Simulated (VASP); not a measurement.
# NbB2 (P6/mmm) in VASP: a series of runs

The runs below take NbB2 through relaxation of shape and atoms at fixed volume, relaxation of cell and atoms, with PBEsol.

Everything below comes from runs of VASP 6.6.1. Logs are shortened: lines on timing, memory, paths and dates and some standing lists are left out, and cuts for length are marked.

## 1. The cell of the first run

It takes space group P6/mmm (No. 191, hexagonal). Conventional cell: a = 2.974 Å, b = 2.974 Å, c = 3.137 Å, α = 90.00°, β = 90.00°, γ = 120.00°. Within 3.2 Å of Nb (site symmetry 6/mmm) lie 12 B at 2.33 Å and 8 Nb at 2.97 to 3.14 Å. Within 2.4 Å of B (site symmetry -6m2) lie 3 B at 1.72 Å and 6 Nb at 2.33 Å.

## 2. Relaxation of shape and atoms at fixed volume, PBEsol (8.01 Å³/atom)

The input, INCAR:

```
SYSTEM = NbB2
ALGO     = Normal         ! electronic algorithm
EDIFF    = 1E-6           ! SCF threshold, eV
EDIFFG   = -0.01          ! ionic threshold
ENCUT    = 600            ! plane-wave cutoff, eV
GGA      = PS             ! functional
IBRION   = 2              ! ionic algorithm
ISIF     = 4              ! what is computed and relaxed
ISMEAR   = 0              ! smearing method
LASPH    = .TRUE.         ! aspherical terms in the spheres
LCHARG   = .FALSE.        ! write CHGCAR
LREAL    = .FALSE.        ! projectors in reciprocal space
LWAVE    = .FALSE.        ! write WAVECAR
NELM     = 100            ! most SCF steps
NSW      = 50             ! ionic steps
PREC     = Accurate       ! precision mode
SIGMA    = 0.1            ! smearing width, eV
```

The input, KPOINTS:

```
k-points
0
G
  18 18 14
  0 0 0
```

The input, POSCAR:

```
NbB2
1.0
    2.9735620531      0.0000000000      0.0000000000
   -1.4867810266      2.5751802778      0.0000000000
    0.0000000000      0.0000000000      3.1368623527
Nb B
1 2
Direct
    0.0000000000      0.0000000000      0.0000000000
    0.3333333333      0.6666666667      0.5000000000
    0.6666666667      0.3333333333      0.5000000000
```

Potentials or basis: VASP PAW PBE potentials, release 64 (Nb_sv, B).

Command:

```console
$ cat potpaw_PBE.64/Nb_sv/POTCAR potpaw_PBE.64/B/POTCAR > POTCAR
$ mpirun -np 1 vasp_std > vasp.out
```

OUTCAR:

```text
SYSTEM = NbB2
   EDIFF = 1E-6
   EDIFFG = -0.01
   ENCUT = 600
   GGA = PS
   IBRION = 2
   ISIF = 4
   ISMEAR = 0
   LASPH = .TRUE.
   LREAL = .FALSE.
   NELM = 100
   NSW = 50
   PREC = Accurate

 ion  position               nearest neighbor table
   1  0.000  0.000  0.000-   2 2.33   3 2.33   2 2.33   3 2.33   3 2.33   3 2.33   2 2.33   2 2.33
                             3 2.33   3 2.33   2 2.33   2 2.33
   2  0.333  0.667  0.500-   3 1.72   3 1.72   3 1.72   1 2.33   1 2.33   1 2.33   1 2.33   1 2.33
                             1 2.33
   3  0.667  0.333  0.500-   2 1.72   2 1.72   2 1.72   1 2.33   1 2.33   1 2.33   1 2.33   1 2.33
                             1 2.33

  LATTYP: Found a hexagonal cell.
 ALAT       =     2.9735620531
 C/A-ratio  =     1.0549174010

  Lattice vectors:

 A1 = (   2.9735620531,   0.0000000000,   0.0000000000)
 A2 = (  -1.4867810266,   2.5751802778,   0.0000000000)
 A3 = (   0.0000000000,   0.0000000000,   3.1368623527)

Analysis of symmetry for initial positions (statically):
=====================================================================
 Subroutine PRICEL returns:
 Original cell was already a primitive cell.

 Routine SETGRP: Setting up the symmetry group for a
 hexagonal supercell.

 Subroutine GETGRP returns: Found 24 space group operations
 (whereof 24 operations were pure point group operations)
 out of a pool of 24 trial point group operations.

The static configuration has the point symmetry D_6h.

Analysis of symmetry for dynamics (positions and initial velocities):
=====================================================================
 Subroutine PRICEL returns:
 Original cell was already a primitive cell.

 Routine SETGRP: Setting up the symmetry group for a
 hexagonal supercell.

 Subroutine GETGRP returns: Found 24 space group operations
 (whereof 24 operations were pure point group operations)
 out of a pool of 24 trial point group operations.

The dynamic configuration has the point symmetry D_6h.

 Subroutine INISYM returns: Found 24 space group operations
 (whereof 24 operations are pure point group operations),
 and found     1 'primitive' translations

----------------------------------------------------------------------------------------

                                     Primitive cell

  volume of cell :      24.0204

  direct lattice vectors                    reciprocal lattice vectors
     2.973562053  0.000000000  0.000000000     0.336297001  0.194161164  0.000000000
    -1.486781027  2.575180278  0.000000000     0.000000000  0.388322328  0.000000000
     0.000000000  0.000000000  3.136862353     0.000000000  0.000000000  0.318789889

  length of vectors
     2.973562053  2.973562053  3.136862353     0.388322328  0.388322328  0.318789889

  position of ions in fractional coordinates (direct lattice)
     0.000000000  0.000000000  0.000000000
     0.333333333  0.666666667  0.500000000
     0.666666667  0.333333333  0.500000000

  ion indices of the primitive-cell ions
   primitive index   ion index
                 1           1
                 2           2
                 3           3

----------------------------------------------------------------------------------------

 KPOINTS: k-points

Automatic generation of k-mesh.
 Grid dimensions read from file:
 generate k-points for:   18   18   14

 Generating k-lattice:
[... 71 lines left out ...]
   TEBEG  =    0.0;   TEEND  =   0.0 temperature during run
   PSTRESS=    0.0 pullay stress
   NELECT =      19.0000    total number of electrons
   NUPDOWN=      -1.0000    fix difference up-down
   EMIN   =  10.00;   EMAX   =-10.00  energy-range for DOS
   EFERMI =   0.00;   METHOD = LEGACY
   ISMEAR =     0;   SIGMA  =   0.10  broadening in eV -4-tet -1-fermi 0-gaus
   EFERMI_NEDOS =   21; number of points for ismear=-14 and -15
   IALGO  =     38    algorithm
   IMIX   =      4    mixing-type and parameters
     AMIX     =   0.40;   BMIX     =  1.00
     AMIX_MAG =   1.60;   BMIX_MAG =  1.00
  volume/ion in A,a.u.               =       8.01        54.03
  Fermi-wavevector in a.u.,A,eV,Ry     =   1.514024  2.861090 31.188195  2.292268
  Thomas-Fermi vector in A             =   2.623737
   LORBIT       =      0    0 simple, 1 ext, 2 COOP (PROOUT), +10 PAW based schemes
   GGA     = PS    functional components
   LHFCALC =     F    Hartree Fock is set to
   AEXX    =    0.0000 exact exchange contribution
   IVDW    =     0    specifies the selected vdW correction
   LEPSILON=     F    determine dielectric tensor
   LRPA    =     F    only Hartree local field effects (RPA)
 conjugate gradient relaxation of ions
 non-spin polarized calculation
 Gauss-broadening in eV      SIGMA  =   0.10
  energy-cutoff  :      600.00
  volume of cell :       24.02
 maximum number of plane-waves:       820
 NGX is ok and might be reduce to    24
   NGX = 11   NGY = 11   NGZ = 13

--------------------------------------- Ionic step        1  -------------------------------------------

 number of electron      19.0000000 magnetization

 Free energy of the ion-electron system (eV)
  ---------------------------------------------------
  ext. energy  EPLUGINS =         0.00000000
  ---------------------------------------------------
  free energy    TOTEN  =       -26.95319885 eV

  energy without entropy =      -26.94768813  energy(sigma->0) =      -26.95044349

------------------------ aborting loop because EDIFF is reached ----------------------------------------

  FORCE on cell =-STRESS in cart. coord.  units (eV):
  Direction    XX          YY          ZZ          XY          YZ          ZX
  --------------------------------------------------------------------------------------
  -------------------------------------------------------------------------------------
  Total        7.4812479      7.4812479      7.2963521     -0.0000000      0.0000000      0.0000000
  in kB      499.0045669    499.0045669    486.6718878     -0.0000000      0.0000000      0.0000000
  external PRESSURE =     494.8936739 kB  Pullay stress =       0.0000000 kB

 VOLUME and BASIS-vectors are now :
 -----------------------------------------------------------------------------
  energy-cutoff  :      600.00
  volume of cell :       24.02
      direct lattice vectors                 reciprocal lattice vectors
     2.973562053  0.000000000  0.000000000     0.336297001  0.194161164  0.000000000
    -1.486781027  2.575180278  0.000000000     0.000000000  0.388322328  0.000000000
     0.000000000  0.000000000  3.136862353     0.000000000  0.000000000  0.318789889

 POSITION                                       TOTAL-FORCE (eV/Angst)
 -----------------------------------------------------------------------------------
      0.00000      0.00000      0.00000         0.000000      0.000000      0.000000
     -0.00000      1.71679      1.56843         0.000000      0.000000     -0.000000
      1.48678      0.85839      1.56843        -0.000000     -0.000000      0.000000
 -----------------------------------------------------------------------------------
    total drift:                               -0.000000      0.000000     -0.000000

  FREE ENERGIE OF THE ION-ELECTRON SYSTEM (eV)
  ---------------------------------------------------
  free  energy   TOTEN  =       -26.9531988530 eV

  energy  without entropy=      -26.9476881284  energy(sigma->0) =      -26.95044349

--------------------------------------- Ionic step        2  -------------------------------------------

 number of electron      19.0000000 magnetization

 Free energy of the ion-electron system (eV)
  ---------------------------------------------------
  ext. energy  EPLUGINS =         0.00000000
  ---------------------------------------------------
  free energy    TOTEN  =       -26.95338869 eV

  energy without entropy =      -26.94794614  energy(sigma->0) =      -26.95066742

 E-fermi :  14.5335     XC(G=0): -13.8840

 val. band max:       14.5309121634   @ k =   0.3333   0.1111   0.2143
 cond. band min:      14.5359683216   @ k =   0.2778   0.2778   0.0714
 fundamental gap:      0.0050561582
 Fermi energy:        14.5335258632

 k-point     1 :       0.0000    0.0000    0.0000
  band No.  band energies     occupation
      1     -41.0072      2.00000
      2     -17.2593      2.00000
      3     -16.6661      2.00000
      4     -16.6661      2.00000
      5      -0.6579      2.00000
      6       9.4226      2.00000
      7       9.4226      2.00000
      8       9.4855      2.00000
      9      11.3701      2.00000
     10      16.0904      0.00000
     11      16.0904      0.00000
     12      18.3607      0.00000
     13      18.3607      0.00000
[... 354 lines left out ...]
  band No.  band energies     occupation
      1     -40.8525      2.00000
      2     -17.7569      2.00000
      3     -17.0482      2.00000
      4     -17.0157      2.00000
      5       2.9633      2.00000
      6       4.8656      2.00000
      7       8.1334      2.00000
      8       8.8614      2.00000
      9      11.0664      2.00000
     10      13.3867      2.00000
     11      16.2553      0.00000
     12      18.0428      0.00000
     13      18.4277      0.00000

 [... further k-points ...]

------------------------ aborting loop because EDIFF is reached ----------------------------------------

  FORCE on cell =-STRESS in cart. coord.  units (eV):
  Direction    XX          YY          ZZ          XY          YZ          ZX
  --------------------------------------------------------------------------------------
  -------------------------------------------------------------------------------------
  Total        7.4161948      7.4161948      7.4073433     -0.0000000      0.0000000      0.0000000
  in kB      494.6654829    494.6654830    494.0750787     -0.0000000      0.0000000      0.0000000
  external PRESSURE =     494.4686815 kB  Pullay stress =       0.0000000 kB

 VOLUME and BASIS-vectors are now :
 -----------------------------------------------------------------------------
  energy-cutoff  :      600.00
  volume of cell :       24.02
      direct lattice vectors                 reciprocal lattice vectors
     2.976512064 -0.000000000  0.000000000     0.335963698  0.193968731  0.000000000
    -1.488256032  2.577735062 -0.000000000     0.000000000  0.387937463 -0.000000000
    -0.000000000  0.000000000  3.130647568     0.000000000  0.000000000  0.319422732

 POSITION                                       TOTAL-FORCE (eV/Angst)
 -----------------------------------------------------------------------------------
      0.00000      0.00000     -0.00000         0.000000      0.000000      0.000000
     -0.00000      1.71849      1.56532        -0.000000     -0.000000     -0.000000
      1.48826      0.85925      1.56532         0.000000     -0.000000      0.000000
 -----------------------------------------------------------------------------------
    total drift:                               -0.000000      0.000000     -0.000000

  FREE ENERGIE OF THE ION-ELECTRON SYSTEM (eV)
  ---------------------------------------------------
  free  energy   TOTEN  =       -26.9533886904 eV

  energy  without entropy=      -26.9479461446  energy(sigma->0) =      -26.95066742

 reached required accuracy - stopping structural energy minimisation
```

Wall time 88 s (1 thread of Intel Xeon Platinum 8488C (Sapphire Rapids), shared host); peak memory 0.24 GiB.

What came out:

```yaml
Free_energy: -26.9534 eV
Energy_gained_by_relaxing: 0.1 meV/atom
Ionic_steps: 2
Pressure_after_relaxing: 49.4 GPa
Band_gap_on_the_k_mesh: zero (an odd number of electrons rules out a gap without spin polarisation)
```

The path:
| step | energy change (eV) | largest force (eV/Å) | pressure (GPa) | volume (Å³) |
| --- | --- | --- | --- | --- |
| 1 | 0.0000 | 0.0000 | 49.49 | 24.02 |
| 2 | -0.0002 | 0.0000 | 49.45 | 24.02 |

Final structure:
```
Nb B
1.0
     2.97651    0.00000    0.00000
    -1.48826    2.57774    0.00000
     0.00000    0.00000    3.13065
Nb B
1 2
Direct
  0.00000 0.00000 0.00000
  0.33333 0.66667 0.50000
  0.66667 0.33333 0.50000
```

Caveat: the PAW data sets were made with another functional, which shifts forces and pressure a little.

[end of part 1 of 2]
